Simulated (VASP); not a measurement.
# SiC (P6_3mc) in VASP: further runs, part 2 of 2

VASP 6.6.1. The steps go on from the part before.

### 3 Phonons, PBE

The input, INCAR:

```
ALGO = Normal ; EDIFF = 1E-8
ENCUT = 520 ; GGA = PE
IBRION = 8 ; ISIF = 2
ISMEAR = 0 ; LASPH = True
LCHARG = True ; LEPSILON = True
LREAL = False ; LWAVE = False
NBANDS = 16 ; NELM = 60
NSW = 1 ; PREC = Accurate
SIGMA = 0.01
```

The input, KPOINTS:

```
k-points
0
Gamma
  12 12 6
```

The input, POSCAR:

```
SiC
1.0
    3.0919751426      0.0000000000      0.0000000000
   -1.5459875713      2.6777290214      0.0000000000
    0.0000000000      0.0000000000      5.0742780818
Si C
2 2
Direct
    0.3333333333      0.6666666667      0.0045797642
    0.6666666667      0.3333333333      0.5045797642
    0.3333333333      0.6666666667      0.3804202358
    0.6666666667      0.3333333333      0.8804202358
```

Potentials or basis: VASP PAW PBE potentials, release 64 (Si, C).

Started as:

```bash
$ cat potpaw_PBE.64/Si/POTCAR potpaw_PBE.64/C/POTCAR > POTCAR
$ mpirun -np 1 vasp_std > vasp.out
```

OUTCAR:

```text
EDIFF = 1E-8
   ENCUT = 520
   GGA = PE
   IBRION = 8
   ISIF = 2
   ISMEAR = 0
   LASPH = True
   LEPSILON = True
   LREAL = False
   NELM = 60
   NSW = 1
   PREC = Accurate

 ion  position               nearest neighbor table
   1  0.333  0.667  0.005-   4 1.89   4 1.89   4 1.89   3 1.91   2 3.10   2 3.10   2 3.10   2 3.10
                             2 3.10   2 3.10
   2  0.667  0.333  0.505-   3 1.89   3 1.89   3 1.89   4 1.91   1 3.10   1 3.10   1 3.10   1 3.10
                             1 3.10   1 3.10
   3  0.333  0.667  0.380-   2 1.89   2 1.89   2 1.89   1 1.91
   4  0.667  0.333  0.880-   1 1.89   1 1.89   1 1.89   2 1.91

  LATTYP: Found a hexagonal cell.
 ALAT       =     3.0919751426
 C/A-ratio  =     1.6411121849

  Lattice vectors:

 A1 = (   3.0919751426,   0.0000000000,   0.0000000000)
 A2 = (  -1.5459875713,   2.6777290214,   0.0000000000)
[... 796 lines left out ...]
  4X    16.586423    0.000000   -0.000000    2.159511    0.000000   -0.000000   -0.005984    0.000000   -0.000000  -18.739950    0.000000   -0.000000
  4Y     0.000000   16.586423   -0.000000   -0.000000    2.159511   -0.000000   -0.000000   -0.005984    0.000000    0.000000  -18.739950   -0.000000
  4Z     0.000000    0.000000    9.029104    0.000000    0.000000    8.350904    0.000000    0.000000    5.995678    0.000000    0.000000  -23.375686

 Eigenvectors and eigenvalues of the dynamical matrix
 ----------------------------------------------------

   1 f  =   24.451805 THz   153.635220 2PiTHz  815.624411 cm-1   101.124493 meV
             X         Y         Z           dx          dy          dz
     -0.000000  1.785153  0.023239    -0.000000    0.000000   -0.020355
      1.545988  0.892576  2.560378    -0.000000    0.000000    0.020355
     -0.000000  1.785153  1.930358     0.000000   -0.000000   -0.706814
      1.545988  0.892576  4.467497     0.000000   -0.000000    0.706814
[... 71 lines left out ...]
  12 f/i=    0.000346 THz     0.002175 2PiTHz    0.011549 cm-1     0.001432 meV
             X         Y         Z           dx          dy          dz
     -0.000000  1.785153  0.023239     0.027351    0.591169    0.000000
      1.545988  0.892576  2.560378     0.027351    0.591169    0.000000
     -0.000000  1.785153  1.930358     0.017886    0.386589    0.000000
      1.545988  0.892576  4.467497     0.017886    0.386589    0.000000

--------------------------------------------------------------------------------------------------------

 MACROSCOPIC STATIC DIELECTRIC TENSOR IONIC CONTRIBUTION
 ------------------------------------------------------
           3.215883    -0.000000     0.000000
          -0.000000     3.215883    -0.000000
           0.000000    -0.000000     4.009665
 ------------------------------------------------------

 ELASTIC MODULI CONTR FROM IONIC RELAXATION (kBar)
 Direction    XX          YY          ZZ          XY          YZ          ZX
 --------------------------------------------------------------------------------
 XX        -413.7975    224.5629    178.3979     -0.0000      0.0000     -0.0000
 YY         224.5629   -413.7975    178.3979      0.0000     -0.0000      0.0000
 ZZ         178.3979    178.3979   -336.3634      0.0000     -0.0000      0.0000
 XY          -0.0000      0.0000      0.0000   -319.1802      0.0000      0.0000
 YZ           0.0000     -0.0000     -0.0000      0.0000   -105.0673     -0.0000
 ZX          -0.0000      0.0000      0.0000      0.0000     -0.0000   -112.7928
 --------------------------------------------------------------------------------

 PIEZOELECTRIC TENSOR IONIC CONTR  for field in x, y, z        (C/m^2)
          XX          YY          ZZ          XY          YZ          ZX
  --------------------------------------------------------------------------------
  x    -0.00000     0.00000     0.00000     0.00000    -0.00000    -0.56671
  y     0.00000    -0.00000    -0.00000     0.00000    -0.54696     0.00000
  z    -0.57958    -0.57958     1.09277    -0.00000     0.00000    -0.00000
```

stdout:

```text
POSCAR found type information on POSCAR SiC
 POSCAR found :  2 types and       4 ions
 scaLAPACK will be used
 LDA part: xc-table for (Slater+PW92), standard interpolation
 POSCAR, INCAR and KPOINTS ok, starting setup
 FFT: planning ... GRIDC
 FFT: planning ... GRID_SOFT
 FFT: planning ... GRID
 WAVECAR not read
[... 32 lines left out ...]
 first order change of Fermi-energy  -0.24554E+00
 force on displaced ion       1 direction 3 :  -0.000   0.000 -26.314
 Born effective charge ion    1 direction 3 :   0.000  -0.000   2.843
 Linear response progress:
 first order change of Fermi-energy   0.43786E-02
 force on displaced ion       3 direction 1 : -18.740   0.000  -0.000
 Born effective charge ion    3 direction 1 :  -2.646  -0.000  -0.000
 Linear response progress:
 first order change of Fermi-energy   0.24556E+00
 force on displaced ion       3 direction 3 :   0.000   0.000 -23.376
 Born effective charge ion    3 direction 3 :   0.000  -0.000  -2.843
 Born effective charges drift removed
 Linear response finished
```

It took 15 min on 1 thread of Intel Xeon 6975P-C, shared host; peak memory 0.69 GiB.

What came out:

| Quantity | Value |
| --- | --- |
| Electronic dielectric tensor (diagonal) | 6.96, 6.96, 7.33 |
| Born charges (mean of the diagonal) | Si +2.71; C -2.71 e |
| Highest phonon frequency at Γ, LO-TO splitting left out | 816 cm⁻¹ |

Phonon frequencies in cm⁻¹ (negative: imaginary):
```csv
q point,frequencies
"(0.000, 0.000, 0.000)",0 0 0 257 257 584 743 743 750 778 778 816
```

Electronic dielectric tensor:
```
6.96 0.00 0.00
0.00 6.96 0.00
0.00 0.00 7.33
```

Born effective charge tensors (e):
atom 1, Si
```
2.65 0.00 0.00
0.00 2.65 0.00
0.00 0.00 2.84
```
atom 2, Si
```
2.65 0.00 0.00
0.00 2.65 0.00
0.00 0.00 2.84
```
atom 3, C
```
-2.65  0.00  0.00
 0.00 -2.65  0.00
 0.00  0.00 -2.84
```
atom 4, C
```
-2.65  0.00  0.00
 0.00 -2.65  0.00
 0.00  0.00 -2.84
```
